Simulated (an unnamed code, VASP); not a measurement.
## Cross-check of Tl16F47 (V_F hop (2.6 A)) between VASP and the unnamed code

Wanted: the spread between two codes on one cell, functional and k mesh. The unnamed-code run is a path of several images between two structures; VASP solves one of them, and the two are compared there.

Method: plane waves, with VASP 6.6.1 beside it; PBEsol, in the unnamed code.

### 1. Starting point

The cell holds 63 atoms: 16 Tl and 47 F. Cell: a = 10.414 Å, b = 10.414 Å, c = 10.414 Å, α = 111.4°, β = 94.4°, γ = 124.0°. It derives from TlF3 (TlF3 (Pnma)). Nearest the centre at fractional (0.249, 0.249, 0.501): F21 at 1.18 Å, Tl13 at 2.02 Å, Tl1 at 2.06 Å, F47 at 2.31 Å, F35 at 2.56 Å, F60 at 2.61 Å, F17 at 2.61 Å, F25 at 2.64 Å.

### 2. The unnamed code: path of images, PBEsol

The unnamed code runs on its default PAW (the set named soft_2) files.

A single point takes one fixed geometry, so differences don't come from the geometry; what else differs is listed under the comparison.

Contents of input.yaml:

```yaml
crystal:
  lattice:
    - [-5.86865202, 7.07798335, 4.89000727]
    - [5.86865202, -7.07798335, 4.89000727]
    - [5.86865202, 7.07798335, -4.89000727]
  atoms:
    - { symbol: Tl, position: [0.34971568, 0.28012645, 0.69813125] }
    - { symbol: Tl, position: [0.36054253, 0.79980876, 0.19039904] }
    - { symbol: Tl, position: [0.83553219, 0.28171298, 0.18373133] }
    - { symbol: Tl, position: [0.85797782, 0.79988613, 0.68780252] }
    - { symbol: Tl, position: [0.35634223, 0.16600893, 0.05946658] }
    - { symbol: Tl, position: [0.37486154, 0.69466068, 0.56468094] }
    - { symbol: Tl, position: [0.8533605, 0.164751, 0.55948649] }
    - { symbol: Tl, position: [0.84978691, 0.65888017, 0.05789384] }
    - { symbol: Tl, position: [0.13906993, 0.33570271, 0.94456356] }
    - { symbol: Tl, position: [0.14014088, 0.82887882, 0.43538859] }
    - { symbol: Tl, position: [0.63971241, 0.33582832, 0.44642309] }
    - { symbol: Tl, position: [0.64128188, 0.82886449, 0.93516305] }
    - { symbol: Tl, position: [0.12978033, 0.17806595, 0.2948831] }
    - { symbol: Tl, position: [0.14172898, 0.70381226, 0.80920094] }
    - { symbol: Tl, position: [0.65231315, 0.21204472, 0.81179712] }
    - { symbol: Tl, position: [0.6447306, 0.70483445, 0.30879383] }
    - { symbol: F, position: [0.37946689, 0.24798884, 0.29619259] }
    - { symbol: F, position: [0.38310098, 0.74825817, 0.79298184] }
    - { symbol: F, position: [0.89120247, 0.25754641, 0.80133818] }
    - { symbol: F, position: [0.88817873, 0.7519678, 0.29695868] }
    - { symbol: F, position: [0.20340538, 0.10335247, 0.45576824] }
    - { symbol: F, position: [0.20142233, 0.58865247, 0.95743016] }
    - { symbol: F, position: [0.70011134, 0.08135272, 0.94554187] }
    - { symbol: F, position: [0.70496625, 0.58808567, 0.45234176] }
    - { symbol: F, position: [0.15877104, 0.41115631, 0.4262233] }
    - { symbol: F, position: [0.11657475, 0.91312107, 0.86127776] }
    - { symbol: F, position: [0.61101942, 0.40928347, 0.86192576] }
    - { symbol: F, position: [0.61415396, 0.91211187, 0.36285056] }
    - { symbol: F, position: [0.29517973, 0.25104469, 0.89273773] }
    - { symbol: F, position: [0.29860983, 0.74748984, 0.3851254] }
    - { symbol: F, position: [0.79585946, 0.25213263, 0.38594955] }
    - { symbol: F, position: [0.79389682, 0.7486141, 0.87926662] }
    - { symbol: F, position: [0.44740483, 0.09163338, 0.89047049] }
    - { symbol: F, position: [0.44791648, 0.5880686, 0.39645946] }
    - { symbol: F, position: [0.93535595, 0.07566643, 0.38950889] }
    - { symbol: F, position: [0.93734041, 0.57886707, 0.89157325] }
    - { symbol: F, position: [0.44022208, 0.04997998, 0.35855442] }
    - { symbol: F, position: [0.43608324, 0.54363231, 0.84436168] }
    - { symbol: F, position: [0.93797496, 0.04911166, 0.85688268] }
    - { symbol: F, position: [0.94552869, 0.5438329, 0.35653404] }
    - { symbol: F, position: [0.05389353, 0.44854274, 0.64867165] }
    - { symbol: F, position: [0.05759385, 0.93481319, 0.12618757] }
    - { symbol: F, position: [0.56177261, 0.45249643, 0.14127292] }
    - { symbol: F, position: [0.5805772, 0.96936386, 0.637567] }
    - { symbol: F, position: [0.05618609, 0.40799771, 0.12296659] }
    - { symbol: F, position: [0.06540801, 0.92489174, 0.60738496] }
    - { symbol: F, position: [0.53264062, 0.40940913, 0.60015663] }
    - { symbol: F, position: [0.56337412, 0.92112822, 0.10621485] }
    - { symbol: F, position: [0.19907109, 0.24576121, 0.11357536] }
    - { symbol: F, position: [0.20200798, 0.75151193, 0.61413172] }
    - { symbol: F, position: [0.70518045, 0.2581057, 0.61718186] }
    - { symbol: F, position: [0.70196391, 0.74858278, 0.11139635] }
    - { symbol: F, position: [0.38377348, 0.07870155, 0.62520274] }
    - { symbol: F, position: [0.38418205, 0.5872795, 0.13500546] }
    - { symbol: F, position: [0.88761148, 0.09263859, 0.14028488] }
    - { symbol: F, position: [0.88025775, 0.58825005, 0.63733866] }
    - { symbol: F, position: [0.30013345, 0.91255856, 0.04374564] }
    - { symbol: F, position: [0.7968845, 0.41134734, 0.04950941] }
    - { symbol: F, position: [0.79851319, 0.91254243, 0.54653353] }
    - { symbol: F, position: [0.11806777, 0.25285456, 0.70531606] }
    - { symbol: F, position: [0.11781026, 0.74999163, 0.20377206] }
    - { symbol: F, position: [0.6076439, 0.24950067, 0.20560007] }
    - { symbol: F, position: [0.6071556, 0.74503679, 0.69568774] }
basis:
  ecutwfc: 420
  xc_grid: 2
hamiltonian:
  xc: pbesol
kpoints:
  mp_grid: { grid: [1, 1, 1] }
magnetization:
  spin_polarized: true
  initial_magnetization: 1
  spin_locking: { lock_magnetization: hard }
scf:
  occupations: { method: fixed }
  max_iter: 80
output:
  forces: true
neb:
  images: 5
  f_tol: 0.03
  climbing: true
  initial_path: idpp
  max_iterations: 45
  order_check: true
  final_atoms:
    - { symbol: Tl, position: [0.37051339, 0.32252663, 0.70387298] }
    - { symbol: Tl, position: [0.35856882, 0.79665192, 0.18944257] }
    - { symbol: Tl, position: [0.84790185, 0.28840892, 0.18690044] }
    - { symbol: Tl, position: [0.85538155, 0.79545851, 0.6897769] }
    - { symbol: Tl, position: [0.36114392, 0.16473215, 0.05409658] }
    - { symbol: Tl, position: [0.36003287, 0.67164364, 0.5632693] }
    - { symbol: Tl, position: [0.86054009, 0.16462041, 0.552271] }
    - { symbol: Tl, position: [0.85901572, 0.67163898, 0.06353646] }
    - { symbol: Tl, position: [0.14381184, 0.3344035, 0.93918483] }
    - { symbol: Tl, position: [0.12523271, 0.80570631, 0.43390976] }
    - { symbol: Tl, position: [0.64689531, 0.33573116, 0.43921946] }
    - { symbol: Tl, position: [0.65053387, 0.8417318, 0.94078912] }
    - { symbol: Tl, position: [0.15053518, 0.22034511, 0.30054138] }
    - { symbol: Tl, position: [0.13970587, 0.70068003, 0.80827589] }
    - { symbol: Tl, position: [0.66472566, 0.21879824, 0.81495395] }
    - { symbol: Tl, position: [0.64221479, 0.70058801, 0.31082682] }
    - { symbol: F, position: [0.38218774, 0.24759902, 0.29336858] }
    - { symbol: F, position: [0.38237947, 0.75049253, 0.79488293] }
    - { symbol: F, position: [0.89261129, 0.25097197, 0.79309355] }
    - { symbol: F, position: [0.8931824, 0.7556152, 0.3030593] }
    - { symbol: F, position: [0.29679581, 0.3971431, 0.54287151] }
    - { symbol: F, position: [0.200108, 0.58789935, 0.95490046] }
    - { symbol: F, position: [0.70333906, 0.08921702, 0.94914249] }
    - { symbol: F, position: [0.70172817, 0.58792777, 0.45207518] }
    - { symbol: F, position: [0.11644332, 0.42174966, 0.37342274] }
    - { symbol: F, position: [0.11605742, 0.91321202, 0.86368839] }
    - { symbol: F, position: [0.61261969, 0.407842, 0.85837044] }
    - { symbol: F, position: [0.61986673, 0.91216271, 0.36135709] }
    - { symbol: F, position: [0.30116629, 0.25477657, 0.88513302] }
    - { symbol: F, position: [0.29819765, 0.74898265, 0.38455933] }
    - { symbol: F, position: [0.79500655, 0.24233574, 0.38154179] }
    - { symbol: F, position: [0.79827436, 0.75191523, 0.88730988] }
    - { symbol: F, position: [0.44401653, 0.09248771, 0.87564687] }
    - { symbol: F, position: [0.43479848, 0.5755933, 0.39130775] }
    - { symbol: F, position: [0.96757816, 0.09106946, 0.39849077] }
    - { symbol: F, position: [0.93687463, 0.57934318, 0.89246172] }
    - { symbol: F, position: [0.44636077, 0.05190747, 0.34995512] }
    - { symbol: F, position: [0.44273791, 0.56578445, 0.87248342] }
    - { symbol: F, position: [0.93845762, 0.04786585, 0.85735678] }
    - { symbol: F, position: [0.9196315, 0.53104532, 0.36106397] }
    - { symbol: F, position: [0.0599696, 0.45048382, 0.64011465] }
    - { symbol: F, position: [0.06420839, 0.95688248, 0.15432926] }
    - { symbol: F, position: [0.56226138, 0.45133973, 0.14183462] }
    - { symbol: F, position: [0.55466528, 0.95664941, 0.64214931] }
    - { symbol: F, position: [0.05280888, 0.40885155, 0.10817978] }
    - { symbol: F, position: [0.05234136, 0.91237468, 0.60227168] }
    - { symbol: F, position: [0.56496386, 0.42495622, 0.60918673] }
    - { symbol: F, position: [0.56295425, 0.92163376, 0.10710896] }
    - { symbol: F, position: [0.2050914, 0.24942909, 0.10594157] }
    - { symbol: F, position: [0.20164067, 0.75307724, 0.61355504] }
    - { symbol: F, position: [0.70431465, 0.24825822, 0.612734] }
    - { symbol: F, position: [0.70636698, 0.75185164, 0.1194268] }
    - { symbol: F, position: [0.34118095, 0.0892828, 0.57219414] }
    - { symbol: F, position: [0.38367244, 0.58731834, 0.13737633] }
    - { symbol: F, position: [0.88925896, 0.09123235, 0.13672698] }
    - { symbol: F, position: [0.88608807, 0.58831391, 0.63579395] }
    - { symbol: F, position: [0.2988068, 0.91179991, 0.04124933] }
    - { symbol: F, position: [0.80017417, 0.4191884, 0.05310693] }
    - { symbol: F, position: [0.79533423, 0.91240742, 0.54629294] }
    - { symbol: F, position: [0.12078959, 0.25249398, 0.70245827] }
    - { symbol: F, position: [0.11713476, 0.75221772, 0.20565761] }
    - { symbol: F, position: [0.60902908, 0.24290808, 0.19736538] }
    - { symbol: F, position: [0.61205505, 0.7485449, 0.70171006] }
```

Run with:

```bash
$ dft run input.yaml --threads 8 --pin off --max-ram 14131MiB --backend cpu --events-out ev --progress --plain --runs-dir out
```

Numbers of over 12 decimals in the logs are rounded to 6 here.

The program printed:

```text
Warning: neb: disabling space-group detection — the band's intermediate images generally break the endpoint symmetry, so no spatial operation reduces the k-mesh or symmetrises the density, except that a semilocal band can use its path's symmetry ahead of convergence; time reversal is kept, so that k and −k are solved as one point where they differ and the mesh holds both, and exact exchange and, on two spinor compone [...]
Engine: dft, aarch64-unknown-linux-gnu
Pseudopotentials: kind: paw
Pseudopotential: Tl, paw, valence charge 13, recommended cutoff 420 eV (normal), Tl.paw
Pseudopotential: F, paw, valence charge 7, recommended cutoff 420 eV (normal), F.paw
Functional definition: PBEsol
  exchange = pbesol_x
  correlation = pbesol_c
parallel-image band execution: 5 concurrent image workers
NEB image 0
Crystal: 63 atoms, lattice volume = 812.489 Å³
Basis set: ecut = 420 eV, 15917 PW (Γ), exchange–correlation on 144×144×144 points (8 copies of the dense FFT grid, shifted against one another)
Bands: 332, of which v1, the nominal top of the filled ones, is band 269 counted from 1 (268 counted from 0)
Symmetry: 1 space group operations
k-points: 1
Non-local potential: Tl, projectors of the file, l = 0: 2, l = 1: 2, l = 2: 2, l = 3: 1
Non-local potential: F, projectors of the file, l = 0: 2, l = 1: 2, l = 2: 1
PAW form: soft (Blöchl's): semilocal exchange-correlation on the pseudo side does not see the compensation charge
PAW frozen core: Tl, regenerated for the run's functional, and the local potential with it (the file was generated under x = pbe(κ = 0.804, μ = 0.219515), c = pbe(β = 0.066725))
PAW frozen core: F, regenerated for the run's functional, and the local potential with it (the file was generated under x = pbe(κ = 0.804, μ = 0.219515), c = pbe(β = 0.066725))
PAW one-centre angular grid: Tl, 590 points (default); XC on 64 Gauss nodes
PAW one-centre angular grid: F, 110 points (default); XC on 64 Gauss nodes
Initial density: superposition of atomic densities (chi_scale 0.1, normalization cell, long waves kept (reshape's long-wave potential 0.08 eV rms))
Starting moments: Σ|m| = 1 μB on 63 of 63 sites
Initial wavefunctions: pseudopotential atomic-orbital guess
Functional: x = pbesol(κ = 0.804, μ = 0.123457), c = pbesol(β = 0.046)
SCF iter   1: F=—  HF=-218379.190717 eV  |F-HF|=—  |Δ(HF+E_count)|=         —  Δρ=7.26e-2 (↑7.17e-2 ↓7.26e-2)  dr2=1.38e2  dr2_m=2.69e-2  M=1.000 μB ∫|m|=1.027 μB  β_m=0.30  ethr=3.10e-3  ⟨swp⟩=5.0  Hψ=1978  notcnv=0  defer=114
preconditioner: auto → Resta (q_TF=auto, 2.546 Å⁻¹)  ε∞=4.3  [insulator: Δε(μ)=0.069 eV  Ē_g=16.630 eV  n_scr=214 (ndim 8)  ℏωp=30.2 eV  f_vac=0.032  ε∞_Penn≈4.3]
spin=Collinear: Resta preconditioning applied to the charge; magnetization (m = ρ↑ − ρ↓) channel mixes plain (no charge-response kernel on spin).
SCF iter   2: F=—  HF=-218346.332235 eV  |F-HF|=—  |Δ(HF+E_count)|=    3.29e1  Δρ=3.32e-2 (↑3.27e-2 ↓3.32e-2)  dr2=3.34e1  dr2_m=8.45e-3  M=1.000 μB ∫|m|=1.052 μB  β_m=0.42  ethr=3.10e-3  ⟨swp⟩=3.0  Hψ=1750  notcnv=0  defer=115
SCF iter   3: F=—  HF=-218334.796472 eV  |F-HF|=—  |Δ(HF+E_count)|=    1.15e1  Δρ=1.05e-2 (↑1.01e-2 ↓1.05e-2)  dr2=3.86e0  dr2_m=2.11e-3  M=1.000 μB ∫|m|=1.080 μB  β_m=0.59  ethr=3.10e-3  ⟨swp⟩=3.0  Hψ=1187  notcnv=0  defer=117
SCF iter   4: F=—  HF=-218332.635413 eV  |F-HF|=—  |Δ(HF+E_count)|=    2.16e0  Δρ=2.65e-3 (↑2.59e-3 ↓2.65e-3)  dr2=2.03e-1  dr2_m=2.28e-4  M=1.000 μB ∫|m|=1.108 μB  β_m=0.66  ethr=7.19e-4  ⟨swp⟩=3.0  Hψ=1024  notcnv=0  defer=119
SCF iter   5: F=—  HF=-218332.624479 eV  |F-HF|=—  |Δ(HF+E_count)|=   1.09e-2  Δρ=1.88e-3 (↑1.86e-3 ↓1.88e-3)  dr2=9.42e-2  dr2_m=3.41e-5  M=1.000 μB ∫|m|=1.113 μB  β_m=0.64  ethr=3.77e-5  ⟨swp⟩=3.0  Hψ=1103  notcnv=0  defer=122
SCF iter   6: F=—  HF=-218332.619172 eV  |F-HF|=—  |Δ(HF+E_count)|=   5.31e-3  Δρ=4.07e-4 (↑4.07e-4 ↓4.07e-4)  dr2=6.97e-3  dr2_m=1.46e-6  M=1.000 μB ∫|m|=1.117 μB  β_m=0.80  ethr=1.75e-5  ⟨swp⟩=3.0  Hψ=1094  notcnv=0  defer=123
SCF iter   7: F=—  HF=-218332.622671 eV  |F-HF|=—  |Δ(HF+E_count)|=   3.50e-3  Δρ=4.42e-4 (↑4.30e-4 ↓4.42e-4)  dr2=4.22e-3  dr2_m=1.30e-6  M=1.000 μB ∫|m|=1.118 μB  β_m=0.67  ethr=1.30e-6  ⟨swp⟩=2.0  Hψ=1182  notcnv=0  defer=123
[...]
this run last wrote the band of iteration 7 to <dir>
--- NEB band (7 images, 7 band iterations, 573 SCF iterations, 42 more in tests of the images' electronic states and relaxations of end points) ---
  forward barrier  = 0.222967 eV
  backward barrier = 0.223018 eV
  climbing image's point = a first-order saddle point (lowest curvatures found: -0.56 and 0.62 eV/Å²)
  energies are F+E_penalty+E_count in eV, relative to image 0
  image     s (Å)  Δ vs image 0  max|band force component| (eV/Å)     M (μB)  M_abs (μB)
      0    0.0000      0.000000                                 —    +1.0000      1.0619
      1    0.5003      0.054402                          1.218e-2    +1.0000      1.0619
      2    1.0005      0.162341                          1.523e-2    +1.0000      1.0621
  *   3    1.5006      0.222967                          1.774e-2    +1.0000      1.0618
      4    2.0010      0.161330                          1.557e-2    +1.0000      1.0621
      5    2.5014      0.053677                          1.316e-2    +1.0000      1.0619
      6    3.0019     -0.000051                                 —    +1.0000      1.0619
  saddle-point geometry (image 3):
  cell:  # Å, volume = 812.4888 Å³
    - [-5.86865202, 7.07798335, 4.89000727]
    - [5.86865202, -7.07798335, 4.89000727]
    - [5.86865202, 7.07798335, -4.89000727]
  atoms:
    - { symbol: Tl, position: [0.366739, 0.301442, 0.709205] }
    - { symbol: Tl, position: [0.361563, 0.800567, 0.190471] }
    - { symbol: Tl, position: [0.837527, 0.281238, 0.183943] }
    - { symbol: Tl, position: [0.857748, 0.796924, 0.688704] }
    - { symbol: Tl, position: [0.360688, 0.165857, 0.055524] }
    - { symbol: Tl, position: [0.369476, 0.687762, 0.561949] }
    - { symbol: Tl, position: [0.858781, 0.164605, 0.556141] }
    - { symbol: Tl, position: [0.856971, 0.667477, 0.064479] }
    - { symbol: Tl, position: [0.139598, 0.334797, 0.943455] }
    - { symbol: Tl, position: [0.130705, 0.812596, 0.436691] }
    - { symbol: Tl, position: [0.642032, 0.335965, 0.442816] }
    - { symbol: Tl, position: [0.643421, 0.832792, 0.934182] }
    - { symbol: Tl, position: [0.133540, 0.198934, 0.289425] }
    - { symbol: Tl, position: [0.139006, 0.700147, 0.808360] }
    - { symbol: Tl, position: [0.662515, 0.219066, 0.814753] }
    - { symbol: Tl, position: [0.642428, 0.703721, 0.309882] }
    - { symbol: F, position: [0.381766, 0.247541, 0.287860] }
    - { symbol: F, position: [0.381393, 0.747651, 0.790550] }
    - { symbol: F, position: [0.892416, 0.255823, 0.798713] }
    - { symbol: F, position: [0.896267, 0.760780, 0.304485] }
    - { symbol: F, position: [0.250067, 0.250511, 0.499466] }
    - { symbol: F, position: [0.199774, 0.589476, 0.958373] }
    - { symbol: F, position: [0.699061, 0.083567, 0.944947] }
    - { symbol: F, position: [0.706178, 0.589590, 0.452701] }
    - { symbol: F, position: [0.133295, 0.419851, 0.398643] }
    - { symbol: F, position: [0.117624, 0.914063, 0.862190] }
    - { symbol: F, position: [0.614070, 0.410864, 0.866692] }
    - { symbol: F, position: [0.610389, 0.908931, 0.363542] }
    - { symbol: F, position: [0.300601, 0.253075, 0.892824] }
    - { symbol: F, position: [0.297316, 0.744888, 0.383665] }
    - { symbol: F, position: [0.792388, 0.246136, 0.383010] }
    - { symbol: F, position: [0.797315, 0.752474, 0.884105] }
    - { symbol: F, position: [0.446482, 0.093501, 0.879718] }
    - { symbol: F, position: [0.439558, 0.575341, 0.395131] }
    - { symbol: F, position: [0.931356, 0.072660, 0.380744] }
    - { symbol: F, position: [0.935193, 0.578527, 0.892153] }
    - { symbol: F, position: [0.440449, 0.051420, 0.353866] }
    - { symbol: F, position: [0.436979, 0.554470, 0.858099] }
    - { symbol: F, position: [0.934022, 0.045380, 0.854303] }
    - { symbol: F, position: [0.930583, 0.534620, 0.358939] }
[...]
- { symbol: F, position: [0.889874, 0.591672, 0.635290] }
    - { symbol: F, position: [0.300738, 0.911261, 0.040463] }
    - { symbol: F, position: [0.801101, 0.416845, 0.053784] }
    - { symbol: F, position: [0.793948, 0.910693, 0.546043] }
    - { symbol: F, position: [0.118004, 0.252708, 0.710781] }
    - { symbol: F, position: [0.118983, 0.753236, 0.208197] }
    - { symbol: F, position: [0.607763, 0.244808, 0.200243] }
    - { symbol: F, position: [0.603835, 0.739627, 0.694243] }
```

It took 9.2 min on 8 threads of Arm Neoverse V2, shared host.

In the SCF lines HF is the Harris–Foulkes energy and dr2 the Hartree energy of the density residual, in eV; the loop may stop once dr2 is under the threshold and the program's other checks hold. Hψ counts applications of the Hamiltonian.

(Continued in part 2 of 2.)

[Lines on the potential files, build, host, timing and source positions are cut from VASP's logs without a mark.]

[Logs are printed without paths, hosts, clocks, repeated set-up lines and the standing remarks that a program may print on its own settings, such as how far it seeks lower states.]

[Hosts, paths, dates, database ids (printed as entryN), source tags and the programs' standing remarks are cut or masked in the printed files.]

[VASP runs that did not converge can be left out without a line of their own.]
